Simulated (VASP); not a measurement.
# LaOsN3 (Pm-3m) in VASP: single point with PBEsol+U

Aim: the single point of LaOsN3 with PBEsol+U.

Everything below comes from runs of VASP 6.6.1. Logs are shortened: lines on timing, memory, paths and dates and some standing lists are left out, and cuts for length are marked.

## Step 1: The cell of the first run

Symmetry: Pm-3m, No. 221, cubic system. The conventional cell has a = 3.951 Å, b = 3.951 Å, c = 3.951 Å, α = 90.00°, β = 90.00°, γ = 90.00°. Within 3.7 Å of La (site symmetry m-3m) lie 12 N at 2.79 Å and 8 Os at 3.42 Å. N (site symmetry 4/mmm) has 2 Os at 1.98 Å within 2.6 Å. Os (site symmetry m-3m) has 6 N at 1.98 Å within 2.6 Å.

## Step 2: Single point, PBEsol+U, collinear spin

The input, INCAR:

```
SYSTEM = LaOsN3
PREC = Accurate
ENCUT = 600
EDIFF = 1E-6
ISMEAR = 0
SIGMA = 0.05
LREAL = .FALSE.
LASPH = .TRUE.
NELM = 200
ALGO = Normal
ISIF = 2
LWAVE = .FALSE.
LCHARG = .FALSE.
ISPIN = 2
MAGMOM = 0 0 0 0 1
LORBIT = 11
NUPDOWN = 1.0
LMAXMIX = 6
LDAU = .TRUE.
LDAUTYPE = 2
LDAUL = -1 -1 2
LDAUU = 0 0 1
LDAUJ = 0 0 0
LDAUPRINT = 1
GGA = PS
NBANDS = 29
GGA_COMPAT = .FALSE.
```

The input, KPOINTS:

```
Automatic mesh
0
G
  5 5 5
  0 0 0
```

The input, POSCAR:

```
LaOsN3
1.0
    3.9505559200      0.0000000000      0.0000000000
    0.0000000000      3.9505559200      0.0000000000
    0.0000000000      0.0000000000      3.9505559200
La N Os
1 3 1
Direct
    0.5000000000      0.5000000000      0.5000000000
    0.5000000000      0.0000000000      0.0000000000
    0.0000000000      0.5000000000      0.0000000000
    0.0000000000      0.0000000000      0.5000000000
    0.0000000000      0.0000000000      0.0000000000
```

Potentials or basis: VASP PAW PBE potentials, release 64 (La, N, Os).

Started as:

```sh
> cat potpaw_PBE.64/La/POTCAR potpaw_PBE.64/N/POTCAR potpaw_PBE.64/Os/POTCAR > POTCAR
> mpirun -np 1 vasp_std > vasp.out
```

OUTCAR:

```text
SYSTEM = LaOsN3
   PREC = Accurate
   ENCUT = 600
   EDIFF = 1E-6
   ISMEAR = 0
   LREAL = .FALSE.
   LASPH = .TRUE.
   NELM = 200
   ISIF = 2
   ISPIN = 2
   LORBIT = 11
   NUPDOWN = 1.0
   GGA = PS

 ion  position               nearest neighbor table
   1  0.500  0.500  0.500-   5 3.42   5 3.42   5 3.42   5 3.42   5 3.42   5 3.42   5 3.42   5 3.42

   2  0.500  0.000  0.000-   5 1.98   5 1.98
   3  0.000  0.500  0.000-   5 1.98   5 1.98
   4  0.000  0.000  0.500-   5 1.98   5 1.98
   5  0.000  0.000  0.000-   2 1.98   3 1.98   4 1.98   4 1.98   3 1.98   2 1.98   1 3.42   1 3.42
                             1 3.42   1 3.42   1 3.42   1 3.42   1 3.42   1 3.42

  LATTYP: Found a simple cubic cell.
 ALAT       =     3.9505559200

  Lattice vectors:

 A1 = (   3.9505559200,   0.0000000000,   0.0000000000)
 A2 = (   0.0000000000,   3.9505559200,   0.0000000000)
 A3 = (   0.0000000000,   0.0000000000,   3.9505559200)

Analysis of symmetry for initial positions (statically):
=====================================================================
 Subroutine PRICEL returns:
 Original cell was already a primitive cell.

 Routine SETGRP: Setting up the symmetry group for a
 simple cubic supercell.

 Subroutine GETGRP returns: Found 48 space group operations
 (whereof 48 operations were pure point group operations)
 out of a pool of 48 trial point group operations.

The static configuration has the point symmetry O_h .

Analysis of symmetry for dynamics (positions and initial velocities):
=====================================================================
 Subroutine PRICEL returns:
 Original cell was already a primitive cell.

 Routine SETGRP: Setting up the symmetry group for a
 simple cubic supercell.

 Subroutine GETGRP returns: Found 48 space group operations
 (whereof 48 operations were pure point group operations)
 out of a pool of 48 trial point group operations.

The dynamic configuration has the point symmetry O_h .

Analysis of structural, dynamic, and magnetic symmetry:
=====================================================================
 Subroutine PRICEL returns:
 Original cell was already a primitive cell.

 Routine SETGRP: Setting up the symmetry group for a
 simple cubic supercell.

 Subroutine GETGRP returns: Found 48 space group operations
 (whereof 48 operations were pure point group operations)
 out of a pool of 48 trial point group operations.

The overall configuration has the point symmetry O_h .

 Subroutine INISYM returns: Found 48 space group operations
 (whereof 48 operations are pure point group operations),
 and found     1 'primitive' translations

----------------------------------------------------------------------------------------

                                     Primitive cell

  volume of cell :      61.6559

  direct lattice vectors                    reciprocal lattice vectors
     3.950555920  0.000000000  0.000000000     0.253128932  0.000000000  0.000000000
     0.000000000  3.950555920  0.000000000     0.000000000  0.253128932  0.000000000
     0.000000000  0.000000000  3.950555920     0.000000000  0.000000000  0.253128932

  length of vectors
     3.950555920  3.950555920  3.950555920     0.253128932  0.253128932  0.253128932

  position of ions in fractional coordinates (direct lattice)
     0.500000000  0.500000000  0.500000000
     0.500000000  0.000000000  0.000000000
     0.000000000  0.500000000  0.000000000
[... 85 lines left out ...]
   IMIX   =      4    mixing-type and parameters
     AMIX     =   0.40;   BMIX     =  1.00
     AMIX_MAG =   1.60;   BMIX_MAG =  1.00
  volume/ion in A,a.u.               =      12.33        83.21
  Fermi-wavevector in a.u.,A,eV,Ry     =   1.342485  2.536930 24.521334  1.802267
  Thomas-Fermi vector in A             =   2.470636
   LORBIT       =     11    0 simple, 1 ext, 2 COOP (PROOUT), +10 PAW based schemes
 LDA+U is selected, type is set to LDAUTYPE =  2
   angular momentum for each species LDAUL =    -1   -1    2
   U (eV)           for each species LDAUU =   0.0  0.0  1.0
   J (eV)           for each species LDAUJ =   0.0  0.0  0.0
   GGA     = PS    functional components
   LHFCALC =     F    Hartree Fock is set to
   AEXX    =    0.0000 exact exchange contribution
   IVDW    =     0    specifies the selected vdW correction
   LEPSILON=     F    determine dielectric tensor
   LRPA    =     F    only Hartree local field effects (RPA)
 spin polarized calculation
 Gauss-broadening in eV      SIGMA  =   0.05
  energy-cutoff  :      600.00
  volume of cell :       61.66
 maximum number of plane-waves:      2103
 NGX is ok and might be reduce to    32
   NGX = 15   NGY = 15   NGZ = 15

atom =   5  type =  3  l = 2

 onsite density matrix

spin component  1

  0.7112  0.0000  0.0000  0.0000 -0.0000
  0.0000  0.7112  0.0000 -0.0000  0.0000
  0.0000  0.0000  0.5726  0.0000 -0.0000
  0.0000 -0.0000  0.0000  0.7112 -0.0000
 -0.0000  0.0000 -0.0000 -0.0000  0.5726

spin component  2

  0.5543 -0.0000 -0.0000  0.0000  0.0000
 -0.0000  0.5543  0.0000 -0.0000 -0.0000
 -0.0000  0.0000  0.5684 -0.0000 -0.0000
  0.0000 -0.0000 -0.0000  0.5543  0.0000
  0.0000 -0.0000 -0.0000  0.0000  0.5684

 occupancies and eigenvectors

  o =  0.5543  v =  0.0000  0.0000  0.0000  0.0000  0.0000  0.0000  0.9957 -0.0000  0.0921 -0.0000      0.0000  0.0000  0.0000  0.0000  0.0000  0.0000  0.0000  0.0000  0.0000  0.0000
  o =  0.5543  v =  0.0000  0.0000  0.0000  0.0000  0.0000  0.0000 -0.0921 -0.0000  0.9957 -0.0000      0.0000  0.0000  0.0000  0.0000  0.0000  0.0000  0.0000  0.0000  0.0000  0.0000
  o =  0.5543  v =  0.0000  0.0000  0.0000  0.0000  0.0000  1.0000  0.0000  0.0000  0.0000  0.0000      0.0000  0.0000  0.0000  0.0000  0.0000  0.0000  0.0000  0.0000  0.0000  0.0000
  o =  0.5684  v =  0.0000  0.0000  0.0000  0.0000  0.0000  0.0000 -0.0000 -1.0000 -0.0000 -0.0026      0.0000  0.0000  0.0000  0.0000  0.0000  0.0000  0.0000  0.0000  0.0000  0.0000
  o =  0.5684  v =  0.0000  0.0000  0.0000  0.0000  0.0000  0.0000 -0.0000  0.0026 -0.0000 -1.0000      0.0000  0.0000  0.0000  0.0000  0.0000  0.0000  0.0000  0.0000  0.0000  0.0000
  o =  0.5726  v =  0.0000  0.0000 -0.9999  0.0000 -0.0112  0.0000  0.0000  0.0000  0.0000  0.0000      0.0000  0.0000  0.0000  0.0000  0.0000  0.0000  0.0000  0.0000  0.0000  0.0000
  o =  0.5726  v =  0.0000  0.0000 -0.0112 -0.0000  0.9999  0.0000  0.0000  0.0000  0.0000  0.0000      0.0000  0.0000  0.0000  0.0000  0.0000  0.0000  0.0000  0.0000  0.0000  0.0000
  o =  0.7112  v =  1.0000  0.0000  0.0000  0.0000  0.0000  0.0000  0.0000  0.0000  0.0000  0.0000      0.0000  0.0000  0.0000  0.0000  0.0000  0.0000  0.0000  0.0000  0.0000  0.0000
  o =  0.7112  v =  0.0000  0.0464 -0.0000 -0.9989 -0.0000  0.0000  0.0000  0.0000  0.0000  0.0000      0.0000  0.0000  0.0000  0.0000  0.0000  0.0000  0.0000  0.0000  0.0000  0.0000
  o =  0.7112  v =  0.0000 -0.9989 -0.0000 -0.0464  0.0000  0.0000  0.0000  0.0000  0.0000  0.0000      0.0000  0.0000  0.0000  0.0000  0.0000  0.0000  0.0000  0.0000  0.0000  0.0000

 number of electron      34.0000004 magnetization       1.0000000

 Free energy of the ion-electron system (eV)
  ---------------------------------------------------
  ext. energy  EPLUGINS =         0.00000000
  ---------------------------------------------------
  free energy    TOTEN  =       -44.27516132 eV

  energy without entropy =      -44.26822999  energy(sigma->0) =      -44.27169566

 E-fermi :   8.5957     XC(G=0): -12.2726

 val. band max:        9.3992815068   @ k =   0.4000   0.2000   0.2000
 cond. band min:       8.7660632895   @ k =   0.2000   0.2000   0.2000
 fundamental gap:     -0.6332182173
 Fermi energy:         9.4188237792

 spin component 1

 k-point     1 :       0.0000    0.0000    0.0000
  band No.  band energies     occupation
      1     -23.0237      1.00000
      2      -7.3759      1.00000
      3      -6.6927      1.00000
      4      -6.6927      1.00000
      5      -6.6927      1.00000
      6      -5.8563      1.00000
[... 309 lines left out ...]
     28      13.6492      0.00000
     29      13.6492      0.00000
 Fermi energy:         8.5957354390

 spin component 2

 k-point     1 :       0.0000    0.0000    0.0000
  band No.  band energies     occupation
      1     -22.9923      1.00000
      2      -7.1924      1.00000
      3      -6.6519      1.00000
      4      -6.6519      1.00000
      5      -6.6519      1.00000
      6      -5.6537      1.00000
[... 309 lines left out ...]
     28      13.7420      0.00000
     29      13.7420      0.00000

------------------------ aborting loop because EDIFF is reached ----------------------------------------

  FORCE on cell =-STRESS in cart. coord.  units (eV):
  Direction    XX          YY          ZZ          XY          YZ          ZX
  --------------------------------------------------------------------------------------
  -------------------------------------------------------------------------------------
  Total       -2.6037972     -2.6037972     -2.6037972     -0.0000000      0.0000000      0.0000000
  in kB      -67.6617308    -67.6617308    -67.6617308     -0.0000000      0.0000000      0.0000000
  external PRESSURE =     -67.6617308 kB  Pullay stress =       0.0000000 kB

 VOLUME and BASIS-vectors are now :
 -----------------------------------------------------------------------------
  energy-cutoff  :      600.00
  volume of cell :       61.66
      direct lattice vectors                 reciprocal lattice vectors
     3.950555920  0.000000000  0.000000000     0.253128932  0.000000000  0.000000000
     0.000000000  3.950555920  0.000000000     0.000000000  0.253128932  0.000000000
     0.000000000  0.000000000  3.950555920     0.000000000  0.000000000  0.253128932

 POSITION                                       TOTAL-FORCE (eV/Angst)
 -----------------------------------------------------------------------------------
      1.97528      1.97528      1.97528         0.000000      0.000000      0.000000
      1.97528      0.00000      0.00000         0.000000      0.000000      0.000000
      0.00000      1.97528      0.00000         0.000000      0.000000      0.000000
      0.00000      0.00000      1.97528         0.000000      0.000000      0.000000
      0.00000      0.00000      0.00000         0.000000      0.000000      0.000000
 -----------------------------------------------------------------------------------
    total drift:                                0.000000      0.000000     -0.000000

  FREE ENERGIE OF THE ION-ELECTRON SYSTEM (eV)
  ---------------------------------------------------
  free  energy   TOTEN  =       -44.2751613249 eV

  energy  without entropy=      -44.2682299929  energy(sigma->0) =      -44.27169566

 total charge

# of ion       s       p       d       f       tot
--------------------------------------------------
    1        2.016   5.651   0.594   0.240   8.501
    2        1.246   2.425   0.000   0.000   3.671
    3        1.246   2.425   0.000   0.000   3.671
    4        1.246   2.425   0.000   0.000   3.671
    5        0.674   1.080   5.994   0.000   7.748
--------------------------------------------------
tot          6.428  14.005   6.588   0.240  27.262

 magnetization (x)

# of ion       s       p       d       f       tot
--------------------------------------------------
    1        0.003   0.003   0.038   0.013   0.057
    2        0.003   0.098   0.000   0.000   0.101
    3        0.003   0.098   0.000   0.000   0.101
    4        0.003   0.098   0.000   0.000   0.101
    5        0.002   0.004   0.478   0.000   0.483
--------------------------------------------------
tot          0.015   0.299   0.516   0.013   0.842
```

Run time: 1.7 min. Hardware: 1 thread of Intel Xeon (Emerald Rapids), shared host; peak memory 0.23 GiB.

What came out:

| Property | Result |
| --- | --- |
| Free energy | -44.2752 eV |
| Pressure | -6.8 GPa |
| Net moment | 1.00 μB per cell |
| Site moments | La +0.06; N +0.10; Os +0.48 μB |
| Valence electrons inside the program's atomic spheres | La 8.50; N 3.67; Os 7.75 |

Eigenvalues of the final occupation matrices:
| site | spin | trace | eigenvalues |
| --- | --- | --- | --- |
| site 5 d | 1 | 3.28 | 0.57 0.57 0.71 0.71 0.71 |
| site 5 d | 2 | 2.80 | 0.55 0.55 0.55 0.57 0.57 |

Caveat: the cell stands under tension; the PAW data sets were made with another functional, which shifts forces and pressure a little; spin-orbit coupling is left out, which moves the levels of the heavy elements; the total moment is fixed, so each spin has its own Fermi level and the state may be an excited one.
